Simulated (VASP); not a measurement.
# ZrGeSe: which input changes matter, part 4 of 4

Which changes to a sound input spoil a run on ZrGeSe, which are harmless, and which give a warning? All runs use r2SCAN. The start is a cell from a database of measured crystal structures.

VASP 6.6.1, plane waves and PAW; the level of theory is named at each step.

So far. Step 6 (Full relaxation (r2SCAN), changed input): It ends with a largest force of 0.010 eV/Å and a pressure of -0.02 GPa. Step 8 (A single point (r2SCAN), changed input): Against the reference run the energy at zero smearing moves by -1.14 meV an atom and the pressure by -0.14 GPa.

The database entry behind the starting cell differs from later determinations by our own check (about 0.4 % short), so it need not match the best structure at ambient conditions.

## Step 9: Full relaxation (r2SCAN)

Level of this step: r2SCAN; plane waves and PAW (Zr_sv, Ge_d, Se) (VASP).

Properties are meant for the cell that this level of theory prefers, so cell and atoms are relaxed first (ISIF = 3) until forces and stress are small; EDIFFG sets the threshold.

Contents of INCAR:

```
SYSTEM = ZrGeSe
PREC = Accurate
ENCUT = 410
EDIFF = 1E-06
NELM = 100
ISMEAR = -1
SIGMA = 0.05
LREAL = .FALSE.
ALGO = Normal
METAGGA = R2SCAN
LASPH = .TRUE.
NBANDS = 39
LORBIT = 11
LWAVE = .FALSE.
LCHARG = .FALSE.
KPAR = 4
IBRION = 2
NSW = 60
ISIF = 3
EDIFFG = -0.01
```

Contents of POSCAR:

```
ZrGeSe
1.0
    3.6900000000      0.0000000000      0.0000000000
    0.0000000000      3.6900000000      0.0000000000
    0.0000000000      0.0000000000      8.2400000000
Zr Ge Se
2 2 2
Direct
    0.0000000000      0.5000000000      0.2680000000
    0.5000000000      0.0000000000      0.7320000000
    0.0000000000      0.0000000000      0.0000000000
    0.5000000000      0.5000000000      0.0000000000
    0.0000000000      0.5000000000      0.6180000000
    0.5000000000      0.0000000000      0.3820000000
```

Contents of KPOINTS:

```
Automatic mesh
0
Gamma
6 6 3
0 0 0
```

Potentials, in the order of the species: Zr_sv, Ge_d and Se (PBE family, release 64).

Launch:

```
$ mpirun -np 4 vasp_std
```

The program printed:

```text
[... set-up lines as in an earlier step ...]
 entering main loop
       N       E                     dE             d eps       ncg     rms          rms(c)
[... 13 cycles as in an earlier step ...]
   1 F= -.10889065E+03 E0= -.10888721E+03  d E =-.108891E+03
 curvature:   0.00 expect dE= 0.000E+00 dE for cont linesearch  0.000E+00
 trial: gam= 0.00000 g(F)=  0.413E-01 g(S)=  0.134E+00 ort = 0.000E+00 (trialstep = 0.100E+01)
 search vector abs. value=  0.175E+00
 bond charge predicted
       N       E                     dE             d eps       ncg     rms          rms(c)
DAV:   1    -0.110188583087E+03   -0.12979E+01   -0.42626E+01  1900   0.664E+01    0.846E+00
DAV:   2    -0.109264335083E+03    0.92425E+00   -0.29489E+00  2033   0.150E+01    0.386E+00
DAV:   3    -0.108930941724E+03    0.33339E+00   -0.78629E-01  2151   0.834E+00    0.133E+00
DAV:   4    -0.108922153152E+03    0.87886E-02   -0.13016E-01  2422   0.190E+00    0.657E-01
DAV:   5    -0.108919448458E+03    0.27047E-02   -0.15968E-02  2425   0.804E-01    0.448E-01
DAV:   6    -0.108919119101E+03    0.32936E-03   -0.52725E-03  2121   0.550E-01    0.590E-02
DAV:   7    -0.108919162735E+03   -0.43633E-04   -0.24671E-04  2013   0.116E-01    0.293E-02
DAV:   8    -0.108919187005E+03   -0.24270E-04   -0.23630E-05  2504   0.252E-02    0.157E-02
DAV:   9    -0.108919186982E+03    0.23228E-07   -0.77442E-06  1649   0.172E-02
   2 F= -.10891919E+03 E0= -.10891655E+03  d E =-.285370E-01
[... from here on, the cycles between the ionic steps are left out ...]
   3 F= -.10894156E+03 E0= -.10893864E+03  d E =-.509061E-01
   4 F= -.10895450E+03 E0= -.10895181E+03  d E =-.129461E-01
   5 F= -.10895546E+03 E0= -.10895290E+03  d E =-.139051E-01
   6 F= -.10895991E+03 E0= -.10895724E+03  d E =-.445076E-02
   7 F= -.10896109E+03 E0= -.10895833E+03  d E =-.562445E-02
   8 F= -.10896108E+03 E0= -.10895833E+03  d E =-.562334E-02
   9 F= -.10896108E+03 E0= -.10895834E+03  d E =0.365714E-05
 trial-energy change:    0.000004  1 .order    0.000028   -0.000063    0.000120
 step:   0.6353(harm=  0.4023)  dis= 0.00053  next Energy=  -108.961106 (dE=-0.212E-04)
 bond charge predicted
       N       E                     dE             d eps       ncg     rms          rms(c)
DAV:   1    -0.108961165239E+03   -0.84070E-04   -0.40056E-03  1898   0.563E-01    0.702E-02
DAV:   2    -0.108961123418E+03    0.41821E-04   -0.25911E-04  2038   0.143E-01    0.323E-02
DAV:   3    -0.108961100284E+03    0.23134E-04   -0.53912E-05  2375   0.600E-02    0.119E-02
DAV:   4    -0.108961099333E+03    0.95085E-06   -0.55342E-06  1733   0.118E-02
  10 F= -.10896110E+03 E0= -.10895835E+03  d E =-.147948E-04
 curvature:  -0.28 expect dE=-0.350E-05 dE for cont linesearch -0.703E-06
 trial: gam=-0.19876 g(F)=  0.122E-05 g(S)=  0.113E-04 ort = 0.145E-04 (trialstep = 0.106E+01)
 search vector abs. value=  0.100E-04
 reached required accuracy - stopping structural energy minimisation
```

The job ended after 4.9 min (4 MPI ranks of Intel Xeon Platinum 8259CL at 2.50GHz (Skylake/Cascade Lake), shared host; peak memory 0.87 GiB; 18 min of CPU time).

From OUTCAR (step 9):

```text
   NELECT =      64.0000    total number of electrons

 E-fermi :   8.3642

 k-point     1 :       0.0000    0.0000    0.0000
  band No.  band energies     occupation
    ...
     29       6.2001      2.00000
     30       6.4140      2.00000
     31       6.4140      2.00000
     32       7.4630      2.00000
     33       8.3736      0.90683
     34       8.8717      0.00008
     35       9.6203      0.00000
     36       9.7289      0.00000
     37       9.7289      0.00000
     38       9.7563      0.00000
    ...

  Total        0.0011282      0.0011282     -0.0374138      0.0000000      0.0000000      0.0000000
  in kB        0.0156453      0.0156453     -0.5188427      0.0000000      0.0000000      0.0000000
  external PRESSURE =      -0.1625174 kB  Pullay stress =       0.0000000 kB

 POSITION                                       TOTAL-FORCE (eV/Angst)
 -----------------------------------------------------------------------------------
     -0.00000      1.86173      2.17882         0.000000      0.000000     -0.003500
      1.86173      0.00000      6.15444        -0.000000      0.000000      0.003500
      0.00000      0.00000      0.00000        -0.000000      0.000000      0.000000
      1.86173      1.86173      0.00000         0.000000     -0.000000      0.000000
     -0.00000      1.86173      5.19041         0.000000      0.000000     -0.000642
      1.86173      0.00000      3.14285        -0.000000     -0.000000      0.000642
 -----------------------------------------------------------------------------------
    total drift:                                0.000000     -0.000000     -0.000000

  FREE ENERGIE OF THE ION-ELECTRON SYSTEM (eV)
  ---------------------------------------------------
  free  energy   TOTEN  =      -108.9610993334 eV

  energy  without entropy=     -108.9556091595  energy(sigma->0) =     -108.95835425

[... 9 parts as in an earlier step ...]

[... 9 further parts left out ...]
```

The steps of the relaxation:

```csv
step,energy less that of the first step (eV),largest force (eV/Å),pressure (GPa),volume (Å³)
1,0.0000,0.6223,3.25,112.20
2,-0.0285,0.2291,-3.02,118.46
3,-0.0509,0.3494,-0.68,115.89
4,-0.0639,0.1561,-0.08,115.40
5,-0.0648,0.1348,0.19,115.22
6,-0.0693,0.0614,0.08,115.42
7,-0.0704,0.0100,-0.02,115.59
8,-0.0704,0.0107,-0.05,115.59
9,-0.0704,0.0042,0.15,115.48
10,-0.0704,0.0035,-0.02,115.53
```

```csv
"conventional cell, symmetrised",before,after,change
a (Å),3.690,3.723,+0.9 %
b (Å),3.690,3.723,+0.9 %
c (Å),8.240,8.333,+1.1 %
volume (Å³/atom),18.70,19.26,+3.0 %
```

The atoms that moved most (Å, as changes of fractional coordinates times the final cell):

```csv
atom,dx,dy,dz,length
Zr1,0.000,0.000,-0.054,0.054
Zr2,0.000,0.000,0.054,0.054
Se6,0.000,0.000,-0.040,0.040
Se5,0.000,0.000,0.040,0.040
```

Final coordinates:

```
Zr Ge Se
1.0
     3.72345    0.00000    0.00000
     0.00000    3.72345    0.00000
     0.00000    0.00000    8.33326
Zr Ge Se
2 2 2
Direct
  0.00000 0.50000 0.26146
  0.50000 0.00000 0.73854
  0.00000 0.00000 0.00000
  0.50000 0.50000 0.00000
  0.00000 0.50000 0.62285
  0.50000 0.00000 0.37715
```

This step gave:

```
bands                           : 39
irreducible k-points            : 20
free energy (TOTEN)             : -108.9611 eV
energy at zero smearing         : -108.9584 eV
Fermi energy                    : 8.364 eV
pressure                        : -0.01625 GPa
valence top at k                : 0.1667, 0.1667, 0.3333
conduction bottom at k          : 0, 0, 0
least direct gap at k           : 0.1667, 0.1667, 0.3333
SCF cycles over all ionic steps : 73
gap on the k-mesh               : 0.1086 eV
least direct gap on the k-mesh  : 0.2305 eV
```

It ends with a largest force of 0.004 eV/Å and a pressure of -0.02 GPa.

## Step 10: The runs together

| changed | job | ended | energy (meV/atom) | pressure (GPa) | volume (%) |
| --- | --- | --- | --- | --- | --- |
| PREC = Medium, ALGO = All | single point | converged | -0.04 | +0.16 | - |
| ISPIN = 2, MAGMOM = 1.0 1.0 1.0 1.0 1.0 | single point | refused | - | - | - |
| LREAL = Auto, NBANDS = 44 | single point | converged, with a warning or advice | -0.12 | -0.01 | - |
| LMAXMIX = 4, EDIFFG = -0.02 | relaxation | converged | - | - | +0.0 |
| ISMEAR = 1, SIGMA = 5.0 | relaxation | timeout | - | - | - |
| shifted = True, NBANDS = 44 | single point | converged | -1.14 | -0.14 | - |

## Step 11: Results

* PREC = Medium, ALGO = All (single point): converged, -0.04 meV/atom
* ISPIN = 2, MAGMOM = 1.0 1.0 1.0 1.0 1.0 (single point): refused
* LREAL = Auto, NBANDS = 44 (single point): converged, with a warning or advice, -0.12 meV/atom
* LMAXMIX = 4, EDIFFG = -0.02 (relaxation): converged, volume +0.0 %
* ISMEAR = 1, SIGMA = 5.0 (relaxation): timeout
* shifted = True, NBANDS = 44 (single point): converged, -1.14 meV/atom

In words: Changes that show themselves, by a stop, a warning or no convergence: ISPIN = 2, MAGMOM = 1.0 1.0 1.0 1.0 1.0; LREAL = Auto, NBANDS = 44; ISMEAR = 1, SIGMA = 5.0 (where several settings stand together, the step names the one at fault, if it is known). Changes with no effect beyond 1 meV an atom and 0.1 GPa here: LREAL = Auto, NBANDS = 44. Differences of single points are from the reference run, and of volumes from the sound relaxation.

[Lines on the potential files, build, host, timing and source positions are cut from VASP's logs without a mark.]

[Logs are printed without paths, hosts, clocks, repeated set-up lines and the standing remarks that a program may print on its own settings, such as how far it seeks lower states.]

[Hosts, paths, dates, database ids (printed as entryN), source tags and the programs' standing remarks are cut or masked in the printed files.]

[A measured line is paired with the nearest computed mode of its activity, which favours agreement.]

[In band tables of VASP the shares of atoms and orbitals are scaled to a sum of 1 inside the atoms' spheres.]
